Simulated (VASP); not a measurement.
# ZrZn (Pm-3m) in VASP: further runs

ZrZn is run at these levels: PBEsol; tasks: electric field gradients.

All numbers are computed with VASP 6.6.1; they aren't measurements. Logs are shortened: lines on timing, memory, paths and dates and some standing lists are left out, and cuts for length are marked.

## 1. The cell of the first run

Symmetry: Pm-3m, No. 221, cubic system. The conventional cell has a = 3.325 Å, b = 3.325 Å, c = 3.325 Å, α = 90.00°, β = 90.00°, γ = 90.00°. Zr (site symmetry m-3m) has 8 Zn at 2.88 Å and 6 Zr at 3.32 Å within 3.8 Å. Within 3.8 Å of Zn (site symmetry m-3m) lie 8 Zr at 2.88 Å and 6 Zn at 3.32 Å.

## 2. Electric field gradients, PBEsol (18.38 Å³/atom)

INCAR

```
PREC     = Accurate       # precision mode
ENCUT    = 520            # plane-wave cutoff, eV
EDIFF    = 1E-8           # SCF threshold, eV
ISMEAR   = -1             # smearing method
SIGMA    = 0.08           # smearing width, eV
LREAL    = F              # projectors in reciprocal space
LASPH    = T              # aspherical terms in the spheres
NELM     = 80             # most SCF steps
ALGO     = Normal         # electronic algorithm
ISIF     = 2              # what is computed and relaxed
LWAVE    = F              # write WAVECAR
LCHARG   = F              # write CHGCAR
GGA      = PS             # functional
LEFG     = T            
NBANDS   = 19             # bands
```

KPOINTS

```
Automatic mesh
0
Gamma
  10 10 10
```

POSCAR

```
ZrZn
1.0
    3.3248427260      0.0000000000      0.0000000000
    0.0000000000      3.3248427260      0.0000000000
    0.0000000000      0.0000000000      3.3248427260
Zr Zn
1 1
Direct
    0.5000000000      0.5000000000      0.5000000000
    0.0000000000      0.0000000000      0.0000000000
```

Potentials or basis: VASP PAW PBE potentials, release 64 (Zr_sv, Zn).

Run with:

```
> cat potpaw_PBE.64/Zr_sv/POTCAR potpaw_PBE.64/Zn/POTCAR > POTCAR
> mpirun -np 1 vasp_std > vasp.out
```

OUTCAR:

```text
PREC = Accurate
   ENCUT = 520
   EDIFF = 1E-8
   ISMEAR = -1
   LREAL = F
   LASPH = T
   NELM = 80
   ISIF = 2
   GGA = PS

 ion  position               nearest neighbor table
   1  0.500  0.500  0.500-   2 2.88   2 2.88   2 2.88   2 2.88   2 2.88   2 2.88   2 2.88   2 2.88

   2  0.000  0.000  0.000-   1 2.88   1 2.88   1 2.88   1 2.88   1 2.88   1 2.88   1 2.88   1 2.88

  LATTYP: Found a simple cubic cell.
 ALAT       =     3.3248427260

  Lattice vectors:

 A1 = (   3.3248427260,   0.0000000000,   0.0000000000)
 A2 = (   0.0000000000,   3.3248427260,   0.0000000000)
 A3 = (   0.0000000000,   0.0000000000,   3.3248427260)

Analysis of symmetry for initial positions (statically):
=====================================================================
 Subroutine PRICEL returns:
 Original cell was already a primitive cell.

 Routine SETGRP: Setting up the symmetry group for a
 simple cubic supercell.

 Subroutine GETGRP returns: Found 48 space group operations
 (whereof 48 operations were pure point group operations)
 out of a pool of 48 trial point group operations.

The static configuration has the point symmetry O_h .

Analysis of symmetry for dynamics (positions and initial velocities):
=====================================================================
 Subroutine PRICEL returns:
 Original cell was already a primitive cell.

 Routine SETGRP: Setting up the symmetry group for a
 simple cubic supercell.

 Subroutine GETGRP returns: Found 48 space group operations
 (whereof 48 operations were pure point group operations)
 out of a pool of 48 trial point group operations.

The dynamic configuration has the point symmetry O_h .

 Subroutine INISYM returns: Found 48 space group operations
 (whereof 48 operations are pure point group operations),
 and found     1 'primitive' translations

----------------------------------------------------------------------------------------

                                     Primitive cell

  volume of cell :      36.7547

  direct lattice vectors                    reciprocal lattice vectors
     3.324842726  0.000000000  0.000000000     0.300766106  0.000000000  0.000000000
     0.000000000  3.324842726  0.000000000     0.000000000  0.300766106  0.000000000
     0.000000000  0.000000000  3.324842726     0.000000000  0.000000000  0.300766106

  length of vectors
     3.324842726  3.324842726  3.324842726     0.300766106  0.300766106  0.300766106

  position of ions in fractional coordinates (direct lattice)
     0.500000000  0.500000000  0.500000000
     0.000000000  0.000000000  0.000000000

  ion indices of the primitive-cell ions
   primitive index   ion index
                 1           1
                 2           2

----------------------------------------------------------------------------------------

 KPOINTS: Automatic mesh

Automatic generation of k-mesh.
 Grid dimensions read from file:
 generate k-points for:   10   10   10

 Generating k-lattice:

  Cartesian coordinates                     Fractional coordinates (reciprocal lattice)
     0.030076611  0.000000000  0.000000000     0.100000000  0.000000000  0.000000000
     0.000000000  0.030076611  0.000000000     0.000000000  0.100000000  0.000000000
     0.000000000  0.000000000  0.030076611     0.000000000  0.000000000  0.100000000

  Length of vectors
     0.030076611  0.030076611  0.030076611

  Shift w.r.t. Gamma in fractional coordinates (k-lattice)
     0.000000000  0.000000000  0.000000000

 Subroutine IBZKPT returns following result:
 ===========================================

 Found     56 irreducible k-points:

 Following reciprocal coordinates:
            Coordinates               Weight
  0.000000  0.000000  0.000000      1.000000
  0.100000  0.000000  0.000000      6.000000
  0.200000  0.000000  0.000000      6.000000
  0.300000  0.000000  0.000000      6.000000
  0.400000  0.000000  0.000000      6.000000
  0.500000  0.000000  0.000000      3.000000
[... 16 lines left out ...]
  0.200000  0.100000  0.100000     24.000000
  0.300000  0.100000  0.100000     24.000000
 [... further k-points ...]
   k-points           NKPTS =     56   k-points in BZ     NKDIM =     56   number of bands    NBANDS=     19
   number of dos      NEDOS =    301   number of ions     NIONS =      2
   total plane-waves  NPLWV =  21952
   dimension x,y,z NGX =    28 NGY =   28 NGZ =   28
   dimension x,y,z NGXF=    56 NGYF=   56 NGZF=   56
   ions per type =               1   1
   NGX,Y,Z   is equivalent  to a cutoff of  14.00, 14.00, 14.00 a.u.
   NGXF,Y,Z  is equivalent  to a cutoff of  28.00, 28.00, 28.00 a.u.
 SYSTEM =  unknown system
   PREC   = accura    normal or accurate (medium, high low for compatibility)
   ISTART =      0    job   : 0-new  1-cont  2-samecut
   ICHARG =      2    charge: 1-file 2-atom 10-const
   ISPIN  =      1    spin polarized calculation?
   LNONCOLLINEAR =      F non collinear calculations
   LSORBIT =      F    spin-orbit coupling
   LASPH  =      T    aspherical Exc in radial PAW
   ENCUT  =  520.0 eV  38.22 Ry    6.18 a.u.   6.18  6.18  6.18*2*pi/ulx,y,z
   NELM   =     80;   NELMIN=  2; NELMDL= -5     # of ELM steps
   EDIFF  = 0.1E-07   stopping-criterion for ELM
   LREAL  =      F    real-space projection
   EDIFFG = 0.1E-06   stopping-criterion for IOM
   NSW    =      0    number of steps for IOM
   IBRION =     -1    ionic relax: 0-MD 1-quasi-New 2-CG
   NFREE  =      0    steps in history (QN), initial steepest desc. (CG)
   ISIF   =      2    stress and relaxation
   ISYM   =      2    0-nonsym 1-usesym 2-fastsym
   POTIM  = 0.5000    time-step for ionic-motion
   TEBEG  =    0.0;   TEEND  =   0.0 temperature during run
   PSTRESS=    0.0 pullay stress
   NELECT =      24.0000    total number of electrons
   NUPDOWN=      -1.0000    fix difference up-down
   EMIN   =  10.00;   EMAX   =-10.00  energy-range for DOS
   EFERMI =   0.00;   METHOD = LEGACY
   ISMEAR =    -1;   SIGMA  =   0.08  broadening in eV -4-tet -1-fermi 0-gaus
   EFERMI_NEDOS =   21; number of points for ismear=-14 and -15
   IALGO  =     38    algorithm
   IMIX   =      4    mixing-type and parameters
     AMIX     =   0.40;   BMIX     =  1.00
     AMIX_MAG =   1.60;   BMIX_MAG =  1.00
  volume/ion in A,a.u.               =      18.38       124.02
  Fermi-wavevector in a.u.,A,eV,Ry     =   1.420281  2.683941 27.445629  2.017197
  Thomas-Fermi vector in A             =   2.541212
   LORBIT       =      0    0 simple, 1 ext, 2 COOP (PROOUT), +10 PAW based schemes
   GGA     = PS    functional components
   LHFCALC =     F    Hartree Fock is set to
   AEXX    =    0.0000 exact exchange contribution
   IVDW    =     0    specifies the selected vdW correction
   LEPSILON=     F    determine dielectric tensor
   LRPA    =     F    only Hartree local field effects (RPA)
 non-spin polarized calculation
  energy-cutoff  :      520.00
  volume of cell :       36.75
 maximum number of plane-waves:      1021
 NGX is ok and might be reduce to    28
   NGX = 13   NGY = 13   NGZ = 13

 number of electron      23.9999997 magnetization

 Free energy of the ion-electron system (eV)
  ---------------------------------------------------
  ext. energy  EPLUGINS =         0.00000000
  ---------------------------------------------------
  free energy    TOTEN  =       -11.26187799 eV

  energy without entropy =      -11.24774558  energy(sigma->0) =      -11.25481178

 E-fermi :   6.7468     XC(G=0): -11.6391

 val. band max:        6.6377982526   @ k =   0.5000   0.2000   0.0000
 cond. band min:       6.7946639541   @ k =   0.5000   0.2000   0.1000
 fundamental gap:      0.1568657014
 Fermi energy:         6.7468105083

 k-point     1 :       0.0000    0.0000    0.0000
  band No.  band energies     occupation
      1     -42.0396      2.00000
      2     -19.9239      2.00000
      3     -19.9239      2.00000
      4     -19.9239      2.00000
      5      -1.1750      2.00000
      6      -0.5573      2.00000
[... 11 lines left out ...]
     18      12.2444      0.00000
     19      18.1140      0.00000

 k-point     2 :       0.1000    0.0000    0.0000
  band No.  band energies     occupation
      1     -42.0365      2.00000
      2     -19.9634      2.00000
      3     -19.9206      2.00000
      4     -19.9206      2.00000
      5      -1.0041      2.00000
      6      -0.5440      2.00000
[... 476 lines left out ...]
 k-point    24 :       0.3000    0.1000    0.1000
  band No.  band energies     occupation
      1     -42.0129      2.00000
      2     -20.1797      2.00000
      3     -19.9372      2.00000
      4     -19.9338      2.00000
      5      -0.4300      2.00000
      6      -0.3556      2.00000
[... 11 lines left out ...]
     18      15.2977      0.00000
     19      17.5360      0.00000

 [... further k-points ...]

------------------------ aborting loop because EDIFF is reached ----------------------------------------

  FORCE on cell =-STRESS in cart. coord.  units (eV):
  Direction    XX          YY          ZZ          XY          YZ          ZX
  --------------------------------------------------------------------------------------
  -------------------------------------------------------------------------------------
  Total       -0.6930639     -0.6930639     -0.6930639      0.0000000     -0.0000000      0.0000000
  in kB      -30.2113794    -30.2113794    -30.2113794      0.0000000     -0.0000000      0.0000000
  external PRESSURE =     -30.2113794 kB  Pullay stress =       0.0000000 kB

 VOLUME and BASIS-vectors are now :
 -----------------------------------------------------------------------------
  energy-cutoff  :      520.00
  volume of cell :       36.75
      direct lattice vectors                 reciprocal lattice vectors
     3.324842726  0.000000000  0.000000000     0.300766106  0.000000000  0.000000000
     0.000000000  3.324842726  0.000000000     0.000000000  0.300766106  0.000000000
     0.000000000  0.000000000  3.324842726     0.000000000  0.000000000  0.300766106

 POSITION                                       TOTAL-FORCE (eV/Angst)
 -----------------------------------------------------------------------------------
      1.66242      1.66242      1.66242         0.000000      0.000000      0.000000
      0.00000      0.00000      0.00000         0.000000      0.000000      0.000000
 -----------------------------------------------------------------------------------
    total drift:                               -0.000000      0.000000      0.000000

  FREE ENERGIE OF THE ION-ELECTRON SYSTEM (eV)
  ---------------------------------------------------
  free  energy   TOTEN  =       -11.2618779871 eV

  energy  without entropy=      -11.2477455760  energy(sigma->0) =      -11.25481178

 Electric field gradients (V/A^2)
---------------------------------------------------------------------
 ion       V_xx      V_yy      V_zz      V_xy      V_xz      V_yz
---------------------------------------------------------------------
   1       0.000     0.000     0.000    -0.000    -0.000    -0.000
   2      -0.000    -0.000     0.000    -0.000    -0.000     0.000
---------------------------------------------------------------------

 Electric field gradients after diagonalization (V/A^2)
 (convention: |V_zz| > |V_xx| > |V_yy|)
----------------------------------------------------------------------
 ion       V_xx      V_yy      V_zz     asymmetry (V_yy - V_xx)/ V_zz
----------------------------------------------------------------------
   1       0.000     0.000     0.000      -0.141
   2      -0.000    -0.000     0.000       0.343
----------------------------------------------------------------------

           NMR quadrupolar parameters

 Cq : quadrupolar parameter    Cq=e*Q*V_zz/h
 eta: asymmetry parameters     (V_yy - V_xx)/ V_zz
 Q  : nuclear electric quadrupole moment in mb (millibarn)
----------------------------------------------------------------------
 ion       Cq(MHz)       eta       Q (mb)
----------------------------------------------------------------------
   1       0.000      -0.141       1.000
   2       0.000       0.343       1.000
----------------------------------------------------------------------
```

Run time: 24 s. Hardware: 1 thread of Intel Xeon 8481C, shared host; peak memory 0.18 GiB.

Results:

```yaml
Free_energy: -11.2619 eV
Pressure: -3.0 GPa
Band_gap_on_the_k_mesh: zero (bands 12 and 13 overlap by 0.32 eV)
Largest_electric_field_gradient_by_atom: under 0.05 V/Å² on every atom
```

Levels at points of the mesh, in eV from the Fermi level:
| k point | band 8 | band 9 | band 10 | band 11 | band 12 | band 13 | band 14 | band 15 | band 16 | band 17 |
| --- | --- | --- | --- | --- | --- | --- | --- | --- | --- | --- |
| (0.00, 0.00, 0.00) | -6.96 | -6.96 | -6.96 | -0.90 | -0.90 | 3.49 | 3.49 | 3.49 | 5.50 | 5.50 |
| (0.50, 0.00, 0.00) | -7.01 | -6.92 | -4.25 | -4.10 | -0.61 | 0.70 | 0.70 | 3.55 | 5.13 | 8.83 |
| (0.50, 0.50, 0.00) | -7.12 | -6.75 | -4.39 | -0.42 | -0.27 | -0.27 | 2.07 | 2.07 | 4.84 | 6.94 |
| (0.50, 0.50, 0.50) | -6.74 | -6.74 | -2.74 | -2.74 | -2.74 | 0.38 | 4.98 | 4.98 | 5.84 | 5.84 |

Caveat: the cell stands under tension; the PAW data sets were made with another functional, which shifts forces and pressure a little.

## 3. Electric field gradients, PBEsol (18.93 Å³/atom)

This run uses another cell than the first one, of 18.93 Å³/atom.

INCAR

```
PREC = Accurate ; ENCUT = 520
EDIFF = 1E-8 ; ISMEAR = -1
SIGMA = 0.08 ; LREAL = False
LASPH = True ; NELM = 100
ALGO = Normal ; ISIF = 2
LWAVE = False ; LCHARG = False
GGA = PS ; LEFG = True
NBANDS = 19
```

KPOINTS

```
regular mesh
0
Gamma
  10 10 10
```

POSCAR

```
ZrZn
1.0
    3.3580933591      0.0000000000      0.0000000000
    0.0000000000      3.3580933591      0.0000000000
    0.0000000000      0.0000000000      3.3580933591
Zr Zn
1 1
Direct
    0.5000000000      0.5000000000      0.5000000000
    0.0000000000      0.0000000000      0.0000000000
```

Potentials or basis: VASP PAW PBE potentials, release 64 (Zr_sv, Zn).

Run with:

```
> cat potpaw_PBE.64/Zr_sv/POTCAR potpaw_PBE.64/Zn/POTCAR > POTCAR
> mpirun -np 1 vasp_std > vasp.out
```

OUTCAR:

```text
PREC = Accurate
   ENCUT = 520
   EDIFF = 1E-8
   ISMEAR = -1
   LREAL = False
   LASPH = True
   NELM = 100
   ISIF = 2
   GGA = PS

 ion  position               nearest neighbor table
   1  0.500  0.500  0.500-   2 2.91   2 2.91   2 2.91   2 2.91   2 2.91   2 2.91   2 2.91   2 2.91

   2  0.000  0.000  0.000-   1 2.91   1 2.91   1 2.91   1 2.91   1 2.91   1 2.91   1 2.91   1 2.91

  LATTYP: Found a simple cubic cell.
 ALAT       =     3.3580933591

  Lattice vectors:

 A1 = (   3.3580933591,   0.0000000000,   0.0000000000)
 A2 = (   0.0000000000,   3.3580933591,   0.0000000000)
 A3 = (   0.0000000000,   0.0000000000,   3.3580933591)

Analysis of symmetry for initial positions (statically):
=====================================================================
 Subroutine PRICEL returns:
 Original cell was already a primitive cell.

[... 718 lines left out ...]
  energy-cutoff  :      520.00
  volume of cell :       37.87
      direct lattice vectors                 reciprocal lattice vectors
     3.358093359  0.000000000  0.000000000     0.297788028  0.000000000  0.000000000
     0.000000000  3.358093359  0.000000000     0.000000000  0.297788028  0.000000000
     0.000000000  0.000000000  3.358093359     0.000000000  0.000000000  0.297788028

 POSITION                                       TOTAL-FORCE (eV/Angst)
 -----------------------------------------------------------------------------------
      1.67905      1.67905      1.67905         0.000000      0.000000      0.000000
      0.00000      0.00000      0.00000         0.000000      0.000000      0.000000
 -----------------------------------------------------------------------------------
    total drift:                               -0.000000      0.000000      0.000000

  FREE ENERGIE OF THE ION-ELECTRON SYSTEM (eV)
  ---------------------------------------------------
  free  energy   TOTEN  =       -11.2307955216 eV

  energy  without entropy=      -11.2159794323  energy(sigma->0) =      -11.22338748

 Electric field gradients (V/A^2)
---------------------------------------------------------------------
 ion       V_xx      V_yy      V_zz      V_xy      V_xz      V_yz
---------------------------------------------------------------------
   1      -0.000     0.000    -0.000    -0.000    -0.000    -0.000
   2      -0.000     0.000    -0.000    -0.000     0.000    -0.000
---------------------------------------------------------------------

 Electric field gradients after diagonalization (V/A^2)
 (convention: |V_zz| > |V_xx| > |V_yy|)
----------------------------------------------------------------------
 ion       V_xx      V_yy      V_zz     asymmetry (V_yy - V_xx)/ V_zz
----------------------------------------------------------------------
   1      -0.000     0.000    -0.000      -0.792
   2       0.000    -0.000    -0.000       0.495
----------------------------------------------------------------------

           NMR quadrupolar parameters

 Cq : quadrupolar parameter    Cq=e*Q*V_zz/h
 eta: asymmetry parameters     (V_yy - V_xx)/ V_zz
 Q  : nuclear electric quadrupole moment in mb (millibarn)
----------------------------------------------------------------------
 ion       Cq(MHz)       eta       Q (mb)
----------------------------------------------------------------------
   1      -0.000      -0.792       1.000
   2      -0.000       0.495       1.000
----------------------------------------------------------------------
```

OSZICAR:

```text
N       E                     dE             d eps       ncg     rms          rms(c)
DAV:   1     0.183762945514E+03    0.18376E+03   -0.12815E+04  2168   0.161E+03
DAV:   2     0.149567576875E+01   -0.18227E+03   -0.17706E+03  2231   0.364E+02
DAV:   3    -0.115065644011E+02   -0.13002E+02   -0.12839E+02  3300   0.907E+01
DAV:   4    -0.119735742216E+02   -0.46701E+00   -0.46324E+00  2774   0.117E+01
DAV:   5    -0.119818949197E+02   -0.83207E-02   -0.83184E-02  2718   0.154E+00    0.109E+01
DAV:   6    -0.113122128804E+02    0.66968E+00   -0.16491E+00  2692   0.185E+01    0.441E+00
DAV:   7    -0.112392755477E+02    0.72937E-01   -0.34848E-01  2853   0.522E+00    0.107E+00
DAV:   8    -0.112325463075E+02    0.67292E-02   -0.32631E-02  2550   0.244E+00    0.703E-01
DAV:   9    -0.112308824461E+02    0.16639E-02   -0.81184E-03  2461   0.927E-01    0.616E-02
DAV:  10    -0.112307876600E+02    0.94786E-04   -0.56310E-04  2680   0.199E-01    0.426E-02
DAV:  11    -0.112307952282E+02   -0.75682E-05   -0.25034E-05  3020   0.597E-02    0.861E-03
DAV:  12    -0.112307955163E+02   -0.28814E-06   -0.20144E-06  2678   0.186E-02    0.148E-03
DAV:  13    -0.112307955216E+02   -0.53260E-08   -0.75794E-08  2938   0.298E-03
   1 F= -.11230796E+02 E0= -.11223387E+02  d E =-.148161E-01
```

It took 22 s on 1 thread of Intel Xeon 8481C, shared host; peak memory 0.18 GiB.

Results:

```yaml
Free_energy: -11.2308 eV
Pressure: -6.0 GPa
Band_gap_on_the_k_mesh: zero (bands 12 and 13 overlap by 0.32 eV)
Largest_electric_field_gradient_by_atom: under 0.05 V/Å² on every atom
```

Caveat: the cell stands under tension; the PAW data sets were made with another functional, which shifts forces and pressure a little.

[end of part 1 of 3]

The gap in the log of VASP goes by the Fermi energy; the results here count the filled bands.